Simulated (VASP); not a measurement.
# TaTlO3 (Pm-3m) in VASP: single point with r2SCAN

Aim: the single point of TaTlO3 with r2SCAN.

All numbers are computed with VASP 6.6.1; they aren't measurements. Logs are shortened: lines on timing, memory, paths and dates and some standing lists are left out, and cuts for length are marked.

## Step 1: The cell of the first run

The structure is cubic, space group Pm-3m (No. 221). The conventional cell has a = 4.044 Å, b = 4.044 Å, c = 4.044 Å, α = 90.00°, β = 90.00°, γ = 90.00°. Within 2.7 Å of Ta (site symmetry m-3m) lie 6 O at 2.02 Å. Within 3.8 Å of Tl (site symmetry m-3m) lie 12 O at 2.86 Å and 8 Ta at 3.50 Å. O (site symmetry 4/mmm) has 2 Ta at 2.02 Å within 2.7 Å.

## Step 2: Single point, r2SCAN

POSCAR

```
TaTlO3
1.0
    4.0443261669      0.0000000000      0.0000000000
    0.0000000000      4.0443261669      0.0000000000
    0.0000000000      0.0000000000      4.0443261669
Ta Tl O
1 1 3
Direct
    0.5000000000      0.5000000000      0.5000000000
    0.0000000000      0.0000000000      0.0000000000
    0.5000000000      0.5000000000      0.0000000000
    0.0000000000      0.5000000000      0.5000000000
    0.5000000000      0.0000000000      0.5000000000
```

INCAR.step1

```
SYSTEM = TaTlO3
  ALGO = Normal
  EDIFF = 1E-4
  ENCUT = 520
  GGA = PE
  ISMEAR = 0
  LASPH = .True.
  LCHARG = .False.
  LREAL = .False.
  LWAVE = .True.
  NBANDS = 29
  NELM = 80
  PREC = Accurate
  SIGMA = 0.02
```

INCAR.step2

```
SYSTEM = TaTlO3
  ALGO = Normal
  EDIFF = 1E-7
  ENCUT = 520
  ISIF = 2
  ISMEAR = 0
  ISTART = 1
  LASPH = .True.
  LCHARG = .True.
  LELF = .True.
  LMIXTAU = .True.
  LREAL = .False.
  LVHAR = .True.
  LWAVE = .False.
  METAGGA = R2SCAN
  NBANDS = 29
  NELM = 80
  PREC = Accurate
  SIGMA = 0.02
```

KPOINTS

```
k-points
0
Gamma
  10 10 10
  0 0 0
```

Potentials or basis: VASP PAW PBE potentials, release 64 (Ta_pv, Tl_d, O).

Started as:

```
cat potpaw_PBE.64/Ta_pv/POTCAR potpaw_PBE.64/Tl_d/POTCAR potpaw_PBE.64/O/POTCAR > POTCAR
cp INCAR.step1 INCAR
mpirun -np 1 vasp_std > vasp.out
cp INCAR.step2 INCAR
mpirun -np 1 vasp_std > vasp.out
```

OUTCAR:

```text
SYSTEM = TaTlO3
   EDIFF = 1E-7
   ENCUT = 520
   ISIF = 2
   ISMEAR = 0
   ISTART = 1
   LASPH = .True.
   LREAL = .False.
   METAGGA = R2SCAN
   NELM = 80
   PREC = Accurate

 ion  position               nearest neighbor table
   1  0.500  0.500  0.500-   3 2.02   4 2.02   5 2.02   3 2.02   5 2.02   4 2.02   2 3.50   2 3.50
                             2 3.50   2 3.50   2 3.50   2 3.50   2 3.50   2 3.50
   2  0.000  0.000  0.000-   3 2.86   4 2.86   5 2.86   4 2.86   5 2.86   3 2.86   4 2.86   4 2.86
                             3 2.86   5 2.86   5 2.86   3 2.86   1 3.50   1 3.50   1 3.50   1 3.50
   3  0.500  0.500  0.000-   1 2.02   1 2.02   2 2.86   2 2.86   2 2.86   2 2.86
   4  0.000  0.500  0.500-   1 2.02   1 2.02   2 2.86   2 2.86   2 2.86   2 2.86
   5  0.500  0.000  0.500-   1 2.02   1 2.02   2 2.86   2 2.86   2 2.86   2 2.86

  LATTYP: Found a simple cubic cell.
 ALAT       =     4.0443261669

  Lattice vectors:

 A1 = (   4.0443261669,   0.0000000000,   0.0000000000)
 A2 = (   0.0000000000,   4.0443261669,   0.0000000000)
 A3 = (   0.0000000000,   0.0000000000,   4.0443261669)

Analysis of symmetry for initial positions (statically):
=====================================================================
 Subroutine PRICEL returns:
 Original cell was already a primitive cell.

 Routine SETGRP: Setting up the symmetry group for a
 simple cubic supercell.

 Subroutine GETGRP returns: Found 48 space group operations
 (whereof 48 operations were pure point group operations)
 out of a pool of 48 trial point group operations.

The static configuration has the point symmetry O_h .

Analysis of symmetry for dynamics (positions and initial velocities):
=====================================================================
 Subroutine PRICEL returns:
 Original cell was already a primitive cell.

 Routine SETGRP: Setting up the symmetry group for a
 simple cubic supercell.

 Subroutine GETGRP returns: Found 48 space group operations
 (whereof 48 operations were pure point group operations)
 out of a pool of 48 trial point group operations.

The dynamic configuration has the point symmetry O_h .

 Subroutine INISYM returns: Found 48 space group operations
 (whereof 48 operations are pure point group operations),
 and found     1 'primitive' translations

----------------------------------------------------------------------------------------

                                     Primitive cell

  volume of cell :      66.1513

  direct lattice vectors                    reciprocal lattice vectors
     4.044326167  0.000000000  0.000000000     0.247259978  0.000000000  0.000000000
     0.000000000  4.044326167  0.000000000     0.000000000  0.247259978  0.000000000
     0.000000000  0.000000000  4.044326167     0.000000000  0.000000000  0.247259978

  length of vectors
     4.044326167  4.044326167  4.044326167     0.247259978  0.247259978  0.247259978

  position of ions in fractional coordinates (direct lattice)
     0.500000000  0.500000000  0.500000000
     0.000000000  0.000000000  0.000000000
     0.500000000  0.500000000  0.000000000
     0.000000000  0.500000000  0.500000000
     0.500000000  0.000000000  0.500000000

  ion indices of the primitive-cell ions
   primitive index   ion index
                 1           1
                 2           2
                 3           3
                 4           4
                 5           5

----------------------------------------------------------------------------------------

 KPOINTS: k-points

Automatic generation of k-mesh.
 Grid dimensions read from file:
 generate k-points for:   10   10   10

 Generating k-lattice:

  Cartesian coordinates                     Fractional coordinates (reciprocal lattice)
     0.024725998  0.000000000  0.000000000     0.100000000  0.000000000  0.000000000
     0.000000000  0.024725998  0.000000000     0.000000000  0.100000000  0.000000000
     0.000000000  0.000000000  0.024725998     0.000000000  0.000000000  0.100000000

  Length of vectors
     0.024725998  0.024725998  0.024725998

  Shift w.r.t. Gamma in fractional coordinates (k-lattice)
     0.000000000  0.000000000  0.000000000

 Subroutine IBZKPT returns following result:
 ===========================================

 Found     56 irreducible k-points:

 Following reciprocal coordinates:
            Coordinates               Weight
  0.000000  0.000000  0.000000      1.000000
  0.100000  0.000000  0.000000      6.000000
  0.200000  0.000000  0.000000      6.000000
  0.300000  0.000000  0.000000      6.000000
  0.400000  0.000000  0.000000      6.000000
  0.500000  0.000000  0.000000      3.000000
[... 16 lines left out ...]
  0.200000  0.100000  0.100000     24.000000
  0.300000  0.100000  0.100000     24.000000
 [... further k-points ...]
   k-points           NKPTS =     56   k-points in BZ     NKDIM =     56   number of bands    NBANDS=     29
   number of dos      NEDOS =    301   number of ions     NIONS =      5
   total plane-waves  NPLWV =  27000
   dimension x,y,z NGX =    30 NGY =   30 NGZ =   30
   dimension x,y,z NGXF=    60 NGYF=   60 NGZF=   60
   ions per type =               1   1   3
   NGX,Y,Z   is equivalent  to a cutoff of  12.33, 12.33, 12.33 a.u.
   NGXF,Y,Z  is equivalent  to a cutoff of  24.66, 24.66, 24.66 a.u.
 SYSTEM =  TaTlO3
   PREC   = accura    normal or accurate (medium, high low for compatibility)
   ISTART =      1    job   : 0-new  1-cont  2-samecut
   ICHARG =      0    charge: 1-file 2-atom 10-const
   ISPIN  =      1    spin polarized calculation?
   LNONCOLLINEAR =      F non collinear calculations
   LSORBIT =      F    spin-orbit coupling
   LASPH  =      T    aspherical Exc in radial PAW
   ENCUT  =  520.0 eV  38.22 Ry    6.18 a.u.   7.52  7.52  7.52*2*pi/ulx,y,z
   NELM   =     80;   NELMIN=  2; NELMDL=  0     # of ELM steps
   EDIFF  = 0.1E-06   stopping-criterion for ELM
   LREAL  =      F    real-space projection
   EDIFFG = 0.1E-05   stopping-criterion for IOM
   NSW    =      0    number of steps for IOM
   IBRION =     -1    ionic relax: 0-MD 1-quasi-New 2-CG
   NFREE  =      0    steps in history (QN), initial steepest desc. (CG)
   ISIF   =      2    stress and relaxation
   ISYM   =      2    0-nonsym 1-usesym 2-fastsym
   POTIM  = 0.5000    time-step for ionic-motion
   TEBEG  =    0.0;   TEEND  =   0.0 temperature during run
   PSTRESS=    0.0 pullay stress
   NELECT =      42.0000    total number of electrons
   NUPDOWN=      -1.0000    fix difference up-down
   EMIN   =  10.00;   EMAX   =-10.00  energy-range for DOS
   EFERMI =   0.00;   METHOD = LEGACY
   ISMEAR =     0;   SIGMA  =   0.02  broadening in eV -4-tet -1-fermi 0-gaus
   EFERMI_NEDOS =   21; number of points for ismear=-14 and -15
   IALGO  =     38    algorithm
   IMIX   =      4    mixing-type and parameters
     AMIX     =   0.40;   BMIX     =  1.00
     AMIX_MAG =   1.60;   BMIX_MAG =  1.00
  volume/ion in A,a.u.               =      13.23        89.28
  Fermi-wavevector in a.u.,A,eV,Ry     =   1.407057  2.658953 26.936950  1.979810
  Thomas-Fermi vector in A             =   2.529355
   LORBIT       =      0    0 simple, 1 ext, 2 COOP (PROOUT), +10 PAW based schemes
   METAGGA = R2SCAN    functional components
   LHFCALC =     F    Hartree Fock is set to
   AEXX    =    0.0000 exact exchange contribution
   IVDW    =     0    specifies the selected vdW correction
   LEPSILON=     F    determine dielectric tensor
   LRPA    =     F    only Hartree local field effects (RPA)
 non-spin polarized calculation
 Gauss-broadening in eV      SIGMA  =   0.02
  energy-cutoff  :      520.00
  volume of cell :       66.15
 maximum number of plane-waves:      1806
   NGX = 15   NGY = 15   NGZ = 15

 number of electron      41.9999984 magnetization

 Free energy of the ion-electron system (eV)
  ---------------------------------------------------
  ext. energy  EPLUGINS =         0.00000000
  ---------------------------------------------------
  free energy    TOTEN  =      -131.61824536 eV

  energy without entropy =     -131.61824536  energy(sigma->0) =     -131.61824536

 E-fermi :   5.1705     XC(G=0): -12.1020

 val. band max:        5.0649230161   @ k =   0.5000   0.0000   0.0000
 cond. band min:       5.9961864677   @ k =   0.5000   0.0000   0.0000
 fundamental gap:      0.9312634516
 Fermi energy:         5.1704809763

 k-point     1 :       0.0000    0.0000    0.0000
  band No.  band energies     occupation
      1     -32.0505      2.00000
      2     -32.0505      2.00000
      3     -32.0505      2.00000
      4     -15.1858      2.00000
      5     -14.3830      2.00000
      6     -14.3830      2.00000
[... 21 lines left out ...]
     28      13.7531      0.00000
     29      13.7531      0.00000

 k-point     2 :       0.1000    0.0000    0.0000
  band No.  band energies     occupation
      1     -32.0584      2.00000
      2     -32.0502      2.00000
      3     -32.0502      2.00000
      4     -15.1411      2.00000
      5     -14.3801      2.00000
      6     -14.3361      2.00000
[... 21 lines left out ...]
     28      13.6856      0.00000
     29      13.6856      0.00000

 k-point     3 :       0.2000    0.0000    0.0000
  band No.  band energies     occupation
      1     -32.0790      2.00000
      2     -32.0495      2.00000
      3     -32.0495      2.00000
      4     -15.0398      2.00000
      5     -14.3724      2.00000
      6     -14.1892      2.00000
[... 21 lines left out ...]
     28      13.5165      0.00000
     29      13.5165      0.00000

 k-point     4 :       0.3000    0.0000    0.0000
  band No.  band energies     occupation
      1     -32.1042      2.00000
      2     -32.0487      2.00000
      3     -32.0487      2.00000
      4     -14.9432      2.00000
      5     -14.3627      2.00000
      6     -13.9592      2.00000
[... 597 lines left out ...]
     28      13.0435      0.00000
     29      13.0435      0.00000

 k-point    23 :       0.2000    0.1000    0.1000
  band No.  band energies     occupation
      1     -32.0784      2.00000
      2     -32.0572      2.00000
      3     -32.0571      2.00000
      4     -14.9369      2.00000
      5     -14.3040      2.00000
      6     -14.1732      2.00000
[... 21 lines left out ...]
     28      12.7399      0.00000
     29      13.0248      0.00000

 k-point    24 :       0.3000    0.1000    0.1000
  band No.  band energies     occupation
      1     -32.1036      2.00000
      2     -32.0563      2.00000
      3     -32.0563      2.00000
      4     -14.8357      2.00000
      5     -14.2951      2.00000
      6     -13.9483      2.00000
[... 21 lines left out ...]
     28      12.6201      0.00000
     29      13.0012      0.00000

 [... further k-points ...]
[... 5 lines left out ...]
  --------------------------------------------------------------------------------------
  -------------------------------------------------------------------------------------
  Total        0.2771693      0.2771693      0.2771693      0.0000000     -0.0000000     -0.0000000
  in kB        6.7130084      6.7130084      6.7130084      0.0000000     -0.0000000     -0.0000000
  external PRESSURE =       6.7130084 kB  Pullay stress =       0.0000000 kB

 VOLUME and BASIS-vectors are now :
 -----------------------------------------------------------------------------
  energy-cutoff  :      520.00
  volume of cell :       66.15
      direct lattice vectors                 reciprocal lattice vectors
     4.044326167  0.000000000  0.000000000     0.247259978  0.000000000  0.000000000
     0.000000000  4.044326167  0.000000000     0.000000000  0.247259978  0.000000000
     0.000000000  0.000000000  4.044326167     0.000000000  0.000000000  0.247259978

 POSITION                                       TOTAL-FORCE (eV/Angst)
 -----------------------------------------------------------------------------------
      2.02216      2.02216      2.02216         0.000000      0.000000      0.000000
      0.00000      0.00000      0.00000         0.000000      0.000000      0.000000
      2.02216      2.02216      0.00000         0.000000      0.000000      0.000000
      0.00000      2.02216      2.02216         0.000000      0.000000      0.000000
      2.02216      0.00000      2.02216         0.000000      0.000000      0.000000
 -----------------------------------------------------------------------------------
    total drift:                                0.000000      0.000000     -0.000000

  FREE ENERGIE OF THE ION-ELECTRON SYSTEM (eV)
  ---------------------------------------------------
  free  energy   TOTEN  =      -131.6182453599 eV

  energy  without entropy=     -131.6182453599  energy(sigma->0) =     -131.61824536
```

Wall time 3.4 min (1 thread of AMD EPYC 9R45 (Zen 5), shared host); peak memory 0.21 GiB.

What came out:

```
Free energy            : -131.6182 eV
Pressure               : 0.7 GPa
Band gap on the k mesh : 0.93 eV
```

Caveat: the PAW data sets were made with another functional, which shifts forces and pressure a little; spin-orbit coupling is left out, which moves the levels of the heavy elements.
